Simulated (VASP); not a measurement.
# MnCoGe (P6_3/mmc) in VASP: notebook

MnCoGe is run at these levels: PBEsol; tasks: single point.

Everything below comes from runs of VASP 6.6.1. Logs are shortened: lines on timing, memory, paths and dates and some standing lists are left out, and cuts for length are marked.

### Step 1. The cell of the first run

The structure is hexagonal, space group P6_3/mmc (No. 194). Conventional cell: a = 4.022 Å, b = 4.022 Å, c = 5.014 Å, α = 90.00°, β = 90.00°, γ = 120.00°. Ge (site symmetry -6m2) has 5 Co at 2.32 to 2.51 Å and 6 Mn at 2.64 Å within 3.1 Å. Within 3.1 Å of Co (site symmetry -6m2) lie 5 Ge at 2.32 to 2.51 Å and 6 Mn at 2.64 Å. Within 3.3 Å of Mn (site symmetry -3m) lie 2 Mn at 2.51 Å and 6 Ge at 2.64 Å and 6 Co at 2.64 Å.

### Step 2. Single point, PBEsol, collinear spin, ferromagnetic start

Input file INCAR:

```
PREC     = Accurate       # precision mode
ENCUT    = 520            # plane-wave cutoff, eV
EDIFF    = 1E-6           # SCF threshold, eV
ISMEAR   = -1             # smearing method
SIGMA    = 0.05           # smearing width, eV
LREAL    = False          # projectors in reciprocal space
LASPH    = True           # aspherical terms in the spheres
NELM     = 150            # most SCF steps
ALGO     = Normal         # electronic algorithm
ISIF     = 2              # what is computed and relaxed
LWAVE    = False          # write WAVECAR
LCHARG   = False          # write CHGCAR
ISPIN    = 2              # spin polarisation
MAGMOM   = 0 0 2 2 4 4    # initial moments
LORBIT   = 11             # projections on sites
LMAXMIX  = 4              # l up to which the mixer works
GGA      = PS             # functional
NBANDS   = 49             # bands
```

Input file KPOINTS:

```
Automatic mesh
0
Gamma
  8 8 5
```

Input file POSCAR:

```
MnCoGe
1.0
    4.0221051383      0.0000000000      0.0000000000
   -2.0110525692      3.4832452265      0.0000000000
    0.0000000000      0.0000000000      5.0137445148
Ge Co Mn
2 2 2
Direct
    0.3333333333      0.6666666667      0.2500000000
    0.6666666667      0.3333333333      0.7500000000
    0.6666666667      0.3333333333      0.2500000000
    0.3333333333      0.6666666667      0.7500000000
    0.0000000000      0.0000000000      0.5000000000
    0.0000000000      0.0000000000      0.0000000000
```

Potentials or basis: VASP PAW PBE potentials, release 64 (Ge_d, Co, Mn_pv).

Launch:

```
$ cat potpaw_PBE.64/Ge_d/POTCAR potpaw_PBE.64/Co/POTCAR potpaw_PBE.64/Mn_pv/POTCAR > POTCAR
$ mpirun -np 1 vasp_std > vasp.out
```

OUTCAR:

```text
PREC = Accurate
   ENCUT = 520
   EDIFF = 1E-6
   ISMEAR = -1
   LREAL = False
   LASPH = True
   NELM = 150
   ISIF = 2
   ISPIN = 2
   LORBIT = 11
   GGA = PS

 ion  position               nearest neighbor table
   1  0.333  0.667  0.250-   3 2.32   3 2.32   3 2.32   4 2.51   4 2.51   5 2.64   6 2.64   6 2.64
                             5 2.64   6 2.64   5 2.64
   2  0.667  0.333  0.750-   4 2.32   4 2.32   4 2.32   3 2.51   3 2.51   5 2.64   6 2.64   5 2.64
                             6 2.64   5 2.64   6 2.64
   3  0.667  0.333  0.250-   1 2.32   1 2.32   1 2.32   2 2.51   2 2.51   5 2.64   6 2.64   5 2.64
                             6 2.64   5 2.64   6 2.64
   4  0.333  0.667  0.750-   2 2.32   2 2.32   2 2.32   1 2.51   1 2.51   5 2.64   6 2.64   6 2.64
                             5 2.64   6 2.64   5 2.64
   5  0.000  0.000  0.500-   6 2.51   6 2.51   3 2.64   4 2.64   1 2.64   2 2.64   2 2.64   3 2.64
                             1 2.64   4 2.64   2 2.64   3 2.64   1 2.64   4 2.64
   6  0.000  0.000  0.000-   5 2.51   5 2.51   3 2.64   4 2.64   1 2.64   2 2.64   2 2.64   3 2.64
                             1 2.64   4 2.64   2 2.64   3 2.64   1 2.64   4 2.64

  LATTYP: Found a hexagonal cell.
 ALAT       =     4.0221051383
 C/A-ratio  =     1.2465473533

  Lattice vectors:

 A1 = (   4.0221051383,   0.0000000000,   0.0000000000)
 A2 = (  -2.0110525692,   3.4832452265,   0.0000000000)
 A3 = (   0.0000000000,   0.0000000000,   5.0137445148)

Analysis of symmetry for initial positions (statically):
=====================================================================
 Subroutine PRICEL returns:
 Original cell was already a primitive cell.

 Routine SETGRP: Setting up the symmetry group for a
 hexagonal supercell.

 Subroutine GETGRP returns: Found 24 space group operations
 (whereof 12 operations were pure point group operations)
 out of a pool of 24 trial point group operations.

The static configuration has the point symmetry D_3d.
 The point group associated with its full space group is D_6h.

Analysis of symmetry for dynamics (positions and initial velocities):
=====================================================================
 Subroutine PRICEL returns:
 Original cell was already a primitive cell.

 Routine SETGRP: Setting up the symmetry group for a
 hexagonal supercell.

 Subroutine GETGRP returns: Found 24 space group operations
 (whereof 12 operations were pure point group operations)
 out of a pool of 24 trial point group operations.

The dynamic configuration has the point symmetry D_3d.
 The point group associated with its full space group is D_6h.

Analysis of structural, dynamic, and magnetic symmetry:
=====================================================================
 Subroutine PRICEL returns:
 Original cell was already a primitive cell.

 Routine SETGRP: Setting up the symmetry group for a
 hexagonal supercell.

 Subroutine GETGRP returns: Found 24 space group operations
 (whereof 12 operations were pure point group operations)
 out of a pool of 24 trial point group operations.

The overall configuration has the point symmetry D_3d.
 The point group associated with its full space group is D_6h.

 Subroutine INISYM returns: Found 24 space group operations
 (whereof 12 operations are pure point group operations),
 and found     1 'primitive' translations

----------------------------------------------------------------------------------------

                                     Primitive cell

  volume of cell :      70.2425

  direct lattice vectors                    reciprocal lattice vectors
     4.022105138  0.000000000  0.000000000     0.248626022  0.143544301  0.000000000
    -2.011052569  3.483245226  0.000000000     0.000000000  0.287088601  0.000000000
     0.000000000  0.000000000  5.013744515     0.000000000  0.000000000  0.199451727

  length of vectors
     4.022105138  4.022105138  5.013744515     0.287088601  0.287088601  0.199451727

  position of ions in fractional coordinates (direct lattice)
     0.333333333  0.666666667  0.250000000
     0.666666667  0.333333333  0.750000000
     0.666666667  0.333333333  0.250000000
     0.333333333  0.666666667  0.750000000
     0.000000000  0.000000000  0.500000000
[... 63 lines left out ...]
 [... further k-points ...]
   k-points           NKPTS =     30   k-points in BZ     NKDIM =     30   number of bands    NBANDS=     49
   number of dos      NEDOS =    301   number of ions     NIONS =      6
   total plane-waves  NPLWV =  36000
   dimension x,y,z NGX =    30 NGY =   30 NGZ =   40
   dimension x,y,z NGXF=    60 NGYF=   60 NGZF=   80
   ions per type =               2   2   2
   NGX,Y,Z   is equivalent  to a cutoff of  12.40, 12.40, 13.26 a.u.
   NGXF,Y,Z  is equivalent  to a cutoff of  24.80, 24.80, 26.53 a.u.
 SYSTEM =  unknown system
   PREC   = accura    normal or accurate (medium, high low for compatibility)
   ISTART =      0    job   : 0-new  1-cont  2-samecut
   ICHARG =      2    charge: 1-file 2-atom 10-const
   ISPIN  =      2    spin polarized calculation?
   LNONCOLLINEAR =      F non collinear calculations
   LSORBIT =      F    spin-orbit coupling
   LASPH  =      T    aspherical Exc in radial PAW
   ENCUT  =  520.0 eV  38.22 Ry    6.18 a.u.   7.48  7.48  9.32*2*pi/ulx,y,z
   NELM   =    150;   NELMIN=  2; NELMDL= -5     # of ELM steps
   EDIFF  = 0.1E-05   stopping-criterion for ELM
   LREAL  =      F    real-space projection
   EDIFFG = 0.1E-04   stopping-criterion for IOM
   NSW    =      0    number of steps for IOM
   IBRION =     -1    ionic relax: 0-MD 1-quasi-New 2-CG
   NFREE  =      0    steps in history (QN), initial steepest desc. (CG)
   ISIF   =      2    stress and relaxation
   ISYM   =      2    0-nonsym 1-usesym 2-fastsym
   POTIM  = 0.5000    time-step for ionic-motion
   TEBEG  =    0.0;   TEEND  =   0.0 temperature during run
   PSTRESS=    0.0 pullay stress
   NELECT =      72.0000    total number of electrons
   NUPDOWN=      -1.0000    fix difference up-down
   EMIN   =  10.00;   EMAX   =-10.00  energy-range for DOS
   EFERMI =   0.00;   METHOD = LEGACY
   ISMEAR =    -1;   SIGMA  =   0.05  broadening in eV -4-tet -1-fermi 0-gaus
   EFERMI_NEDOS =   21; number of points for ismear=-14 and -15
   IALGO  =     38    algorithm
   IMIX   =      4    mixing-type and parameters
     AMIX     =   0.40;   BMIX     =  1.00
     AMIX_MAG =   1.60;   BMIX_MAG =  1.00
  volume/ion in A,a.u.               =      11.71        79.00
  Fermi-wavevector in a.u.,A,eV,Ry     =   1.650640  3.119258 37.070615  2.724613
  Thomas-Fermi vector in A             =   2.739556
   LORBIT       =     11    0 simple, 1 ext, 2 COOP (PROOUT), +10 PAW based schemes
   GGA     = PS    functional components
   LHFCALC =     F    Hartree Fock is set to
   AEXX    =    0.0000 exact exchange contribution
   IVDW    =     0    specifies the selected vdW correction
   LEPSILON=     F    determine dielectric tensor
   LRPA    =     F    only Hartree local field effects (RPA)
 spin polarized calculation
  energy-cutoff  :      520.00
  volume of cell :       70.24
 maximum number of plane-waves:      1911
 NGX is ok and might be reduce to    30
   NGX = 15   NGY = 15   NGZ = 19

 number of electron      72.0000000 magnetization      12.0000000

 number of electron      72.0000022 magnetization       5.6925741

 Free energy of the ion-electron system (eV)
  ---------------------------------------------------
  ext. energy  EPLUGINS =         0.00000000
  ---------------------------------------------------
  free energy    TOTEN  =       -46.13225080 eV

  energy without entropy =      -46.09763387  energy(sigma->0) =      -46.11494234

 E-fermi :  10.4764     XC(G=0): -13.5912

 val. band max:       10.4624535654   @ k =   0.2500   0.2500   0.2000
 cond. band min:      10.4821024607   @ k =   0.3750  -0.0000   0.0000
 fundamental gap:      0.0196488953
 Fermi energy:        10.4763786068

 spin component 1

 k-point     1 :       0.0000    0.0000    0.0000
  band No.  band energies     occupation
      1     -38.6458      1.00000
      2     -38.6458      1.00000
      3     -38.6071      1.00000
      4     -38.6071      1.00000
      5     -38.5297      1.00000
      6     -38.1750      1.00000
[... 1213 lines left out ...]
     47      17.9073      0.00000
     48      19.2646      0.00000

 [... further k-points ...]

 spin component 2

 k-point     1 :       0.0000    0.0000    0.0000
  band No.  band energies     occupation
      1     -36.2005      1.00000
      2     -35.9303      1.00000
      3     -35.9303      1.00000
      4     -35.8865      1.00000
      5     -35.8865      1.00000
      6     -35.8130      1.00000
[... 1213 lines left out ...]
     47      18.3304      0.00000
     48      19.5131      0.00000

 [... further k-points ...]

 [bands above 48 left out]

------------------------ aborting loop because EDIFF is reached ----------------------------------------

  FORCE on cell =-STRESS in cart. coord.  units (eV):
  Direction    XX          YY          ZZ          XY          YZ          ZX
  --------------------------------------------------------------------------------------
  -------------------------------------------------------------------------------------
  Total        0.1068676      0.1068676      0.0511296     -0.0000000      0.0000000     -0.0000000
  in kB        2.4375695      2.4375695      1.1662282     -0.0000000      0.0000000     -0.0000000
  external PRESSURE =       2.0137890 kB  Pullay stress =       0.0000000 kB

 VOLUME and BASIS-vectors are now :
 -----------------------------------------------------------------------------
  energy-cutoff  :      520.00
  volume of cell :       70.24
      direct lattice vectors                 reciprocal lattice vectors
     4.022105138  0.000000000  0.000000000     0.248626022  0.143544301  0.000000000
    -2.011052569  3.483245226  0.000000000     0.000000000  0.287088601  0.000000000
     0.000000000  0.000000000  5.013744515     0.000000000  0.000000000  0.199451727

 POSITION                                       TOTAL-FORCE (eV/Angst)
 -----------------------------------------------------------------------------------
     -0.00000      2.32216      1.25344        -0.000000      0.000000      0.000000
      2.01105      1.16108      3.76031        -0.000000      0.000000      0.000000
      2.01105      1.16108      1.25344         0.000000      0.000000      0.000000
     -0.00000      2.32216      3.76031        -0.000000     -0.000000      0.000000
      0.00000      0.00000      2.50687        -0.000000      0.000000      0.000000
      0.00000      0.00000      0.00000        -0.000000      0.000000      0.000000
 -----------------------------------------------------------------------------------
    total drift:                               -0.000000      0.000000      0.000000

  FREE ENERGIE OF THE ION-ELECTRON SYSTEM (eV)
  ---------------------------------------------------
  free  energy   TOTEN  =       -46.1322508005 eV

  energy  without entropy=      -46.0976338741  energy(sigma->0) =      -46.11494234

 total charge

# of ion       s       p       d       tot
------------------------------------------
    1        1.088   1.355  10.132  12.575
    2        1.088   1.355  10.132  12.575
    3        0.457   0.545   7.522   8.524
    4        0.457   0.545   7.522   8.524
    5        0.310   6.315   5.152  11.776
    6        0.310   6.315   5.152  11.776
--------------------------------------------------
tot          3.709  16.429  45.612  65.751

 magnetization (x)

# of ion       s       p       d       tot
------------------------------------------
    1       -0.009  -0.081   0.013  -0.077
    2       -0.009  -0.081   0.013  -0.077
    3       -0.015  -0.012   0.433   0.406
    4       -0.015  -0.012   0.433   0.406
    5        0.011   0.021   2.430   2.462
    6        0.011   0.021   2.430   2.462
--------------------------------------------------
tot         -0.026  -0.145   5.753   5.582
```

It took 3.3 min on 1 thread of Intel Xeon 8481C, shared host; peak memory 0.31 GiB.

What came out:

* Free energy: -46.1323 eV
* Pressure: 0.2 GPa
* Net moment: 5.69 μB per cell
* Site moments: Ge -0.08; Co +0.41; Mn +2.46 μB
* Valence electrons inside the program's atomic spheres: Ge 12.57; Co 8.52; Mn 11.78

Stress tensor (GPa, compression positive):
```
0.24 0.00 0.00
0.00 0.24 0.00
0.00 0.00 0.12
```

Levels at points of the mesh, in eV from the Fermi level:
Spin up:
```
           k point  band 37  band 38  band 39  band 40  band 41  band 42
(0.00, 0.00, 0.00)    -0.04    -0.04     1.13     2.40     3.07     3.27
(0.50, 0.00, 0.00)    -0.99    -0.92    -0.50    -0.07     0.21     1.25
```
Spin down:
```
           k point  band 30  band 31  band 32  band 33  band 34  band 35  band 36  band 37
(0.00, 0.00, 0.00)    -1.11    -0.45    -0.13     0.56     0.56     1.33     1.33     1.80
(0.50, 0.00, 0.00)    -1.33    -1.16    -0.68    -0.58    -0.55    -0.23     0.62     0.88
```

Caveat: the PAW data sets were made with another functional, which shifts forces and pressure a little.

### Step 3. Single point, PBEsol, collinear spin, ferromagnetic start

This run uses another cell than the first one, of 12.43 Å³/atom.

Input file INCAR:

```
PREC = Accurate ; ENCUT = 520
EDIFF = 1E-6 ; ISMEAR = -1
SIGMA = 0.05 ; LREAL = F
LASPH = T ; NELM = 150
ALGO = Normal ; ISIF = 2
LWAVE = F ; LCHARG = F
ISPIN = 2 ; MAGMOM = 0 0 2 2 4 4
LORBIT = 11 ; LMAXMIX = 4
GGA = PS ; NBANDS = 49
```

KPOINTS is that of step 2.

POSCAR, as its differences from that of step 2:

```diff
@@ -2,5 +2,5 @@
 1.0
-    4.0221051383      0.0000000000      0.0000000000
-   -2.0110525692      3.4832452265      0.0000000000
-    0.0000000000      0.0000000000      5.0137445148
+    4.0911399262      0.0000000000      0.0000000000
+   -2.0455699631      3.5430311065      0.0000000000
+    0.0000000000      0.0000000000      5.1438820000
 Ge Co Mn
```

Potentials or basis: VASP PAW PBE potentials, release 64 (Ge_d, Co, Mn_pv).

Launch:

```
$ cat potpaw_PBE.64/Ge_d/POTCAR potpaw_PBE.64/Co/POTCAR potpaw_PBE.64/Mn_pv/POTCAR > POTCAR
$ mpirun -np 1 vasp_std > vasp.out
```

Wall time 3.4 min (1 thread of Intel Xeon 8481C, shared host); peak memory 0.32 GiB.

Results (log left out):

```
Free energy                                           : -46.0002 eV
Pressure                                              : -9.4 GPa
Net moment                                            : 6.16 μB per cell
Site moments                                          : Ge -0.09; Co +0.42; Mn +2.69 μB
Valence electrons inside the program's atomic spheres : Ge 12.49; Co 8.41; Mn 11.68
```

Stress tensor (GPa, compression positive):
```
-9.44  0.00  0.00
 0.00 -9.44  0.00
 0.00  0.00 -9.32
```

Levels at points of the mesh, in eV from the Fermi level:
Spin up:
| k point | band 36 | band 37 | band 38 | band 39 | band 40 | band 41 | band 42 | band 43 |
| --- | --- | --- | --- | --- | --- | --- | --- | --- |
| (0.00, 0.00, 0.00) | -0.61 | -0.15 | -0.15 | 0.82 | 2.16 | 2.95 | 3.12 | 3.12 |
| (0.50, 0.00, 0.00) | -1.04 | -1.04 | -1.03 | -0.46 | -0.17 | 0.04 | 0.98 | 2.21 |
Spin down:
| k point | band 31 | band 32 | band 33 | band 34 | band 35 | band 36 |
| --- | --- | --- | --- | --- | --- | --- |
| (0.00, 0.00, 0.00) | -0.28 | -0.12 | 0.66 | 0.66 | 1.39 | 1.39 |
| (0.50, 0.00, 0.00) | -0.92 | -0.54 | -0.51 | -0.36 | -0.16 | 0.74 |

Caveat: the cell stands under tension; the PAW data sets were made with another functional, which shifts forces and pressure a little.
